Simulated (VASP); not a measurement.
# ScF3 (Pm-3m) in VASP: notebook, part 2 of 2

VASP 6.6.1. The steps go on from the part before.

## (3) Single point, r2SCAN

This run uses another cell than the first one, of 16.80 Å³/atom.

File POSCAR:

```
ScF3
1.0
    4.0652514499      0.0000000000      0.0000000000
    0.0000000000      4.0652514499      0.0000000000
    0.0000000000      0.0000000000      4.0652514499
Sc F
1 3
Direct
    0.0000000000      0.0000000000      0.0000000000
    0.5000000000      0.0000000000      0.0000000000
    0.0000000000      0.5000000000      0.0000000000
    0.0000000000      0.0000000000      0.5000000000
```

File INCAR.step1:

```
SYSTEM = ScF3
PREC = Accurate ; ENCUT = 660
ISMEAR = 0 ; SIGMA = 0.01
LREAL = .False. ; LASPH = .True.
NELM = 120 ; NBANDS = 24
GGA = PE ; ALGO = Normal
EDIFF = 1E-5 ; LWAVE = .True.
LCHARG = .False. ; GGA_COMPAT = .False.
```

File INCAR.step2:

```
SYSTEM = ScF3
PREC = Accurate ; ENCUT = 660
EDIFF = 1E-6 ; ISMEAR = 0
SIGMA = 0.01 ; LREAL = .False.
LASPH = .True. ; NELM = 120
ALGO = Normal ; ISIF = 2
LWAVE = .False. ; LCHARG = .False.
METAGGA = R2SCAN ; LMIXTAU = .True.
NBANDS = 24 ; ISTART = 1
GGA_COMPAT = .False.
```

File KPOINTS:

```
regular mesh
0
Gamma
  6 6 6
  0 0 0
```

Potentials or basis: VASP PAW PBE potentials, release 64 (Sc_sv, F).

Started as:

```console
cat potpaw_PBE.64/Sc_sv/POTCAR potpaw_PBE.64/F/POTCAR > POTCAR
cp INCAR.step1 INCAR
mpirun -np 1 vasp_std > vasp.out
cp INCAR.step2 INCAR
mpirun -np 1 vasp_std > vasp.out
```

OUTCAR:

```text
SYSTEM = ScF3
   PREC = Accurate
   ENCUT = 660
   EDIFF = 1E-6
   ISMEAR = 0
   LREAL = .False.
   LASPH = .True.
   NELM = 120
   ISIF = 2
   METAGGA = R2SCAN
   ISTART = 1

 ion  position               nearest neighbor table
   1  0.000  0.000  0.000-   2 2.03   3 2.03   4 2.03   4 2.03   3 2.03   2 2.03
   2  0.500  0.000  0.000-   1 2.03   1 2.03
   3  0.000  0.500  0.000-   1 2.03   1 2.03
   4  0.000  0.000  0.500-   1 2.03   1 2.03

  LATTYP: Found a simple cubic cell.
 ALAT       =     4.0652514499

  Lattice vectors:

 A1 = (   4.0652514499,   0.0000000000,   0.0000000000)
 A2 = (   0.0000000000,   4.0652514499,   0.0000000000)
 A3 = (   0.0000000000,   0.0000000000,   4.0652514499)

Analysis of symmetry for initial positions (statically):
=====================================================================
 Subroutine PRICEL returns:
 Original cell was already a primitive cell.

 Routine SETGRP: Setting up the symmetry group for a
 simple cubic supercell.

[... 162 lines left out ...]
  free energy    TOTEN  =       -37.64321764 eV

  energy without entropy =      -37.64321764  energy(sigma->0) =      -37.64321764

 E-fermi :  -4.1708     XC(G=0):  -8.4693

 val. band max:       -4.2459774700   @ k =   0.5000   0.5000   0.5000
 cond. band min:       2.6259643969   @ k =   0.0000   0.0000   0.0000
 fundamental gap:      6.8719418669
 Fermi energy:        -4.1707989665

 k-point     1 :       0.0000    0.0000    0.0000
  band No.  band energies     occupation
      1     -52.0699      2.00000
      2     -29.7335      2.00000
      3     -29.7335      2.00000
      4     -29.7335      2.00000
      5     -25.3671      2.00000
      6     -25.1223      2.00000
[... 529 lines left out ...]
     23      11.7445      0.00000
     24      11.7445      0.00000

------------------------ aborting loop because EDIFF is reached ----------------------------------------

  FORCE on cell =-STRESS in cart. coord.  units (eV):
  Direction    XX          YY          ZZ          XY          YZ          ZX
  --------------------------------------------------------------------------------------
  -------------------------------------------------------------------------------------
  Total       -0.7649563     -0.7649563     -0.7649563     -0.0000000      0.0000000      0.0000000
  in kB      -18.2425257    -18.2425257    -18.2425257     -0.0000000      0.0000000      0.0000000
  external PRESSURE =     -18.2425257 kB  Pullay stress =       0.0000000 kB

 VOLUME and BASIS-vectors are now :
 -----------------------------------------------------------------------------
  energy-cutoff  :      660.00
  volume of cell :       67.18
      direct lattice vectors                 reciprocal lattice vectors
     4.065251450  0.000000000  0.000000000     0.245987244  0.000000000  0.000000000
     0.000000000  4.065251450  0.000000000     0.000000000  0.245987244  0.000000000
     0.000000000  0.000000000  4.065251450     0.000000000  0.000000000  0.245987244

 POSITION                                       TOTAL-FORCE (eV/Angst)
 -----------------------------------------------------------------------------------
      0.00000      0.00000      0.00000         0.000000      0.000000      0.000000
      2.03263      0.00000      0.00000         0.000000      0.000000      0.000000
      0.00000      2.03263      0.00000         0.000000      0.000000      0.000000
      0.00000      0.00000      2.03263         0.000000      0.000000      0.000000
 -----------------------------------------------------------------------------------
    total drift:                                0.000000      0.000000     -0.000000

  FREE ENERGIE OF THE ION-ELECTRON SYSTEM (eV)
  ---------------------------------------------------
  free  energy   TOTEN  =       -37.6432176420 eV

  energy  without entropy=      -37.6432176420  energy(sigma->0) =      -37.64321764
```

OUTCAR.step1:

```text
SYSTEM = ScF3
   PREC = Accurate
   ENCUT = 660
   ISMEAR = 0
   LREAL = .False.
   LASPH = .True.
   NELM = 120
[... 761 lines left out ...]
      2.03263      0.00000      0.00000         0.000000      0.000000      0.000000
      0.00000      2.03263      0.00000         0.000000      0.000000      0.000000
      0.00000      0.00000      2.03263         0.000000      0.000000      0.000000
 -----------------------------------------------------------------------------------
    total drift:                                0.000000      0.000000     -0.000000

  FREE ENERGIE OF THE ION-ELECTRON SYSTEM (eV)
  ---------------------------------------------------
  free  energy   TOTEN  =       -27.5601444594 eV

  energy  without entropy=      -27.5601444594  energy(sigma->0) =      -27.56014446
```

It took 3.2 min on 1 thread of Intel Xeon 8481C, shared host; peak memory 0.24 GiB.

Results:

```
Free energy            : -37.6432 eV
Pressure               : -1.8 GPa
Band gap on the k mesh : 6.87 eV (least direct gap 7.38 eV)
```

Levels at points of the mesh, in eV from the valence-band top:
| k point | band 12 | band 13 | band 14 | band 15 | band 16 | band 17 | band 18 | band 19 | band 20 | band 21 |
| --- | --- | --- | --- | --- | --- | --- | --- | --- | --- | --- |
| (0.00, 0.00, 0.00) | -0.55 | -0.55 | -0.51 | -0.51 | -0.51 | 6.87 | 6.87 | 6.87 | 8.35 | 8.35 |
| (0.50, 0.00, 0.00) | -1.05 | -1.05 | -0.65 | -0.52 | -0.52 | 6.91 | 7.67 | 7.67 | 8.37 | 9.62 |
| (0.50, 0.50, 0.00) | -1.03 | -1.03 | -0.88 | -0.88 | 0.00 | 7.70 | 7.70 | 8.29 | 9.02 | 11.05 |
| (0.50, 0.50, 0.50) | -2.08 | -2.08 | 0.00 | 0.00 | 0.00 | 8.33 | 8.33 | 8.33 | 11.06 | 11.06 |

Caveat: the PAW data sets were made with another functional, which shifts forces and pressure a little.

## (4) Single point, r2SCAN

This run uses another cell than the first one, of 15.18 Å³/atom.

File POSCAR:

```
ScF3
1.0
    3.9305402819      0.0000000000      0.0000000000
    0.0000000000      3.9305402819      0.0000000000
    0.0000000000      0.0000000000      3.9305402819
Sc F
1 3
Direct
    0.0000000000      0.0000000000      0.0000000000
    0.5000000000      0.0000000000      0.0000000000
    0.0000000000      0.5000000000      0.0000000000
    0.0000000000      0.0000000000      0.5000000000
```

File INCAR.step1:

```
SYSTEM = ScF3
ALGO = Normal
EDIFF = 1E-5
ENCUT = 660
GGA = PE
GGA_COMPAT = .FALSE.
ISMEAR = 0
LASPH = .TRUE.
LCHARG = .FALSE.
LREAL = .FALSE.
LWAVE = .TRUE.
NBANDS = 24
NELM = 120
PREC = Accurate
SIGMA = 0.01
```

File INCAR.step2:

```
SYSTEM = ScF3
ALGO = Normal
EDIFF = 1E-6
ENCUT = 660
GGA_COMPAT = .FALSE.
ISIF = 2
ISMEAR = 0
ISTART = 1
LASPH = .TRUE.
LCHARG = .TRUE.
LELF = .TRUE.
LMIXTAU = .TRUE.
LREAL = .FALSE.
LVHAR = .TRUE.
LWAVE = .FALSE.
METAGGA = R2SCAN
NBANDS = 24
NELM = 120
PREC = Accurate
SIGMA = 0.01
```

File KPOINTS:

```
k-points
0
G
  6 6 6
  0 0 0
```

Started as:

```console
cat potpaw_PBE.64/Sc_sv/POTCAR potpaw_PBE.64/F/POTCAR > POTCAR
cp INCAR.step1 INCAR
mpirun -np 1 vasp_std > vasp.out
cp INCAR.step2 INCAR
mpirun -np 1 vasp_std > vasp.out
```

Wall time 2.2 min (1 thread of Intel Xeon (Emerald Rapids), shared host); peak memory 0.23 GiB.

The run converged. Its results:

```
Free energy            : -37.4842 eV
Pressure               : 9.7 GPa
Band gap on the k mesh : 7.44 eV (least direct gap 7.96 eV)
```

Levels at points of the mesh, in eV from the valence-band top:
```
           k point  band 12  band 13  band 14  band 15  band 16  band 17  band 18  band 19  band 20  band 21
(0.00, 0.00, 0.00)    -0.64    -0.64    -0.52    -0.52    -0.52     7.44     7.44     7.44     8.75     9.33
(0.50, 0.00, 0.00)    -1.24    -1.24    -0.78    -0.55    -0.55     7.48     8.43     8.43     9.35    10.74
(0.50, 0.50, 0.00)    -1.22    -1.17    -1.03    -1.03    -0.01     8.47     8.47     9.17    10.12    12.41
(0.50, 0.50, 0.50)    -2.44    -2.44     0.00     0.00     0.00     9.23     9.23     9.23    12.41    12.41
```

Caveat: the cell stands under pressure; the PAW data sets were made with another functional, which shifts forces and pressure a little. A k mesh can miss the band edges.

## (5) The runs side by side

```csv
cell,gap on the mesh (eV),pressure (GPa)
"a = 3.958 Å, 4 atoms",7.32,6.9
"a = 4.065 Å, 4 atoms",6.87,-1.8
"a = 3.931 Å, 4 atoms",7.44,9.7
```

Alike in all rows: task single point; level r2SCAN; potentials or basis VASP PAW PBE potentials, release 64 (Sc_sv, F); no spin polarisation; k mesh 6 × 6 × 6; cutoff (eV) 660; smearing gaussian 0.01 eV.

Caveats: the PAW data sets were made with another functional, which shifts forces and pressure a little; the cell stands under pressure (at least some runs).

Total energies depend on the potentials used, so only differences within one code and one set of settings carry meaning.
